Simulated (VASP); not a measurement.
# Sr2Rh (Fm-3m) in VASP: notebook, part 2 of 2

VASP 6.6.1.

**4. Single point, PBEsol**

This run uses another cell than the first one, of 17.86 Å³/atom.

The input, INCAR:

```
SYSTEM = Sr2Rh
  ALGO = Fast
  EDIFF = 1E-6
  ENCUT = 520
  GGA = PS
  ISIF = 2
  ISMEAR = 0
  LASPH = .TRUE.
  LCHARG = .TRUE.
  LELF = .TRUE.
  LREAL = .FALSE.
  LVHAR = .TRUE.
  LWAVE = .FALSE.
  NBANDS = 24
  NELM = 100
  PREC = Accurate
  SIGMA = 0.1
```

The input, KPOINTS:

```
k-points
0
G
  12 12 12
  0 0 0
```

The input, POSCAR:

```
Sr2Rh
1.0
    0.0000000000      2.9919637959      2.9919637959
    2.9919637959      0.0000000000      2.9919637959
    2.9919637959      2.9919637959      0.0000000000
Sr Rh
2 1
Direct
    0.7500000000      0.7500000000      0.7500000000
    0.2500000000      0.2500000000      0.2500000000
    0.0000000000      0.0000000000      0.0000000000
```

Potentials or basis: VASP PAW PBE potentials, release 64 (Sr_sv, Rh_pv).

Command:

```console
cat potpaw_PBE.64/Sr_sv/POTCAR potpaw_PBE.64/Rh_pv/POTCAR > POTCAR
mpirun -np 1 vasp_std > vasp.out
```

OUTCAR:

```text
SYSTEM = Sr2Rh
   EDIFF = 1E-6
   ENCUT = 520
   GGA = PS
   ISIF = 2
   ISMEAR = 0
   LASPH = .TRUE.
   LREAL = .FALSE.
   NELM = 100
   PREC = Accurate

 ion  position               nearest neighbor table
   1  0.750  0.750  0.750-   3 2.59   3 2.59   3 2.59   3 2.59   2 2.99   2 2.99   2 2.99   2 2.99
                             2 2.99   2 2.99
   2  0.250  0.250  0.250-   3 2.59   3 2.59   3 2.59   3 2.59   1 2.99   1 2.99   1 2.99   1 2.99
                             1 2.99   1 2.99
   3  0.000  0.000  0.000-   1 2.59   1 2.59   1 2.59   2 2.59   2 2.59   2 2.59   2 2.59   1 2.59

  LATTYP: Found a face centered cubic cell.
 ALAT       =     5.9839275918

  Lattice vectors:

 A1 = (   0.0000000000,   2.9919637959,   2.9919637959)
 A2 = (   2.9919637959,   0.0000000000,   2.9919637959)
 A3 = (   2.9919637959,   2.9919637959,   0.0000000000)

Analysis of symmetry for initial positions (statically):
=====================================================================
 Subroutine PRICEL returns:
 Original cell was already a primitive cell.

 Routine SETGRP: Setting up the symmetry group for a
 face centered cubic supercell.

[... 167 lines left out ...]
  energy without entropy =       -7.24233786  energy(sigma->0) =       -7.24827676

 E-fermi :   7.5314     XC(G=0): -11.9305

 val. band max:        7.5248089101   @ k =   0.5000   0.1667   0.0833
 cond. band min:       7.5375108052   @ k =   0.5000   0.1667   0.0000
 fundamental gap:      0.0127018952
 Fermi energy:         7.5314015825

 k-point     1 :       0.0000    0.0000    0.0000
  band No.  band energies     occupation
      1     -38.6561      2.00000
      2     -38.6561      2.00000
      3     -38.6561      2.00000
      4     -27.6743      2.00000
      5     -26.7076      2.00000
      6     -10.5029      2.00000
[... 637 lines left out ...]
     23      12.2238      0.00000
     24      12.6747      0.00000

 [... further k-points ...]

------------------------ aborting loop because EDIFF is reached ----------------------------------------

  FORCE on cell =-STRESS in cart. coord.  units (eV):
  Direction    XX          YY          ZZ          XY          YZ          ZX
  --------------------------------------------------------------------------------------
  -------------------------------------------------------------------------------------
  Total       20.7692553     20.7692553     20.7692553     -0.0000000     -0.0000000      0.0000000
  in kB      621.2015200    621.2015200    621.2015200     -0.0000000     -0.0000000      0.0000000
  external PRESSURE =     621.2015200 kB  Pullay stress =       0.0000000 kB

 VOLUME and BASIS-vectors are now :
 -----------------------------------------------------------------------------
  energy-cutoff  :      520.00
  volume of cell :       53.57
      direct lattice vectors                 reciprocal lattice vectors
     0.000000000  2.991963796  2.991963796    -0.167114322  0.167114322  0.167114322
     2.991963796  0.000000000  2.991963796     0.167114322 -0.167114322  0.167114322
     2.991963796  2.991963796  0.000000000     0.167114322  0.167114322 -0.167114322

 POSITION                                       TOTAL-FORCE (eV/Angst)
 -----------------------------------------------------------------------------------
      4.48795      4.48795      4.48795        -0.000000     -0.000000     -0.000000
      1.49598      1.49598      1.49598        -0.000000      0.000000      0.000000
      0.00000      0.00000      0.00000         0.000000     -0.000000     -0.000000
 -----------------------------------------------------------------------------------
    total drift:                                0.000000     -0.000000      0.000000

  FREE ENERGIE OF THE ION-ELECTRON SYSTEM (eV)
  ---------------------------------------------------
  free  energy   TOTEN  =        -7.2542156655 eV

  energy  without entropy=       -7.2423378564  energy(sigma->0) =       -7.24827676
```

Run time: 83 s. Hardware: 1 thread of Intel Xeon Platinum 8488C (Sapphire Rapids), shared host; peak memory 0.24 GiB.

Results:

```yaml
Free_energy: -7.2542 eV
Pressure: 62.1 GPa
Band_gap_on_the_k_mesh: zero (an odd number of electrons rules out a gap without spin polarisation)
```

Levels at points of the mesh, in eV from the Fermi level:
| k point | band 15 | band 16 | band 17 | band 18 | band 19 | band 20 | band 21 | band 22 |
| --- | --- | --- | --- | --- | --- | --- | --- | --- |
| (0.00, 0.00, 0.00) | -1.86 | -1.86 | -1.86 | -0.53 | -0.53 | -0.53 | 3.41 | 3.41 |
| (0.50, 0.00, 0.00) | -2.29 | -2.29 | -0.69 | -0.62 | 2.58 | 2.58 | 4.81 | 4.81 |
| (0.50, 0.50, 0.00) | -2.84 | -2.74 | -0.44 | -0.05 | 1.19 | 2.69 | 4.33 | 4.66 |

Caveat: the cell stands under pressure; the PAW data sets were made with another functional, which shifts forces and pressure a little.

**5. Single point, PBEsol**

This run uses another cell than the first one, of 28.82 Å³/atom.

The input, INCAR:

```
SYSTEM = Sr2Rh
  PREC = Accurate
  ENCUT = 520
  EDIFF = 1E-7
  ISMEAR = 0
  SIGMA = 0.1
  LREAL = .FALSE.
  LASPH = .TRUE.
  NELM = 80
  ALGO = Fast
  ISIF = 2
  LWAVE = .FALSE.
  LCHARG = .TRUE.
  GGA = PS
  LELF = .TRUE.
  LVHAR = .TRUE.
  NBANDS = 24
```

The input, KPOINTS:

```
regular mesh
0
G
  10 10 10
  0 0 0
```

The input, POSCAR:

```
Sr2Rh
1.0
    0.0000000000      3.5095397054      3.5095397054
    3.5095397054      0.0000000000      3.5095397054
    3.5095397054      3.5095397054      0.0000000000
Sr Rh
2 1
Direct
    0.7500000000      0.7500000000      0.7500000000
    0.2500000000      0.2500000000      0.2500000000
    0.0000000000      0.0000000000      0.0000000000
```

Command:

```console
cat potpaw_PBE.64/Sr_sv/POTCAR potpaw_PBE.64/Rh_pv/POTCAR > POTCAR
mpirun -np 1 vasp_std > vasp.out
```

Run time: 2.6 min. Hardware: 1 thread of Intel Xeon Platinum 8488C (Sapphire Rapids), shared host; peak memory 0.3 GiB.

It converged, with:

```
Free energy            : -11.9104 eV
Pressure               : 3.2 GPa
Band gap on the k mesh : zero (an odd number of electrons rules out a gap without spin polarisation)
```

Levels at points of the mesh, in eV from the Fermi level:
```tsv
k point	band 15	band 16	band 17	band 18	band 19	band 20	band 21	band 22
(0.00, 0.00, 0.00)	-1.18	-1.18	-1.18	0.53	0.53	0.53	2.86	2.86
(0.50, 0.00, 0.00)	-1.38	-1.35	-1.35	-0.77	1.96	1.96	3.70	3.71
(0.50, 0.50, 0.00)	-1.39	-1.19	-0.94	-0.87	1.75	2.07	3.22	3.22
```

Caveat: the cell stands under pressure; the PAW data sets were made with another functional, which shifts forces and pressure a little.

**6. Overview**

```tsv
cell	k mesh	further INCAR settings	gap on the mesh (eV)	pressure (GPa)
a = 4.667 Å, angles 60.0°, 3 atoms	12 × 12 × 12	ALGO = Fast; EDIFF = 1e-07; NBANDS = 24	none	15.5
a = 4.814 Å, angles 60.0°, 3 atoms	10 × 10 × 10	ALGO = Fast; EDIFF = 1e-06; NBANDS = 24	none	8.4
a = 4.231 Å, angles 60.0°, 3 atoms	12 × 12 × 12	ALGO = Fast; EDIFF = 1e-06; NBANDS = 24	none	62.1
a = 4.963 Å, angles 60.0°, 3 atoms	10 × 10 × 10	ALGO = Fast; EDIFF = 1e-07; NBANDS = 24	none	3.2
```

Alike in all rows: task single point; level PBEsol; potentials or basis VASP PAW PBE potentials, release 64 (Sr_sv, Rh_pv); no spin polarisation; cutoff (eV) 520; smearing gaussian 0.1 eV.

Caveats: the cell stands under pressure; the PAW data sets were made with another functional, which shifts forces and pressure a little.

Total energies depend on the potentials used, so only differences within one code and one set of settings carry meaning.

The gap in the log of VASP goes by the Fermi energy; the results here count the filled bands.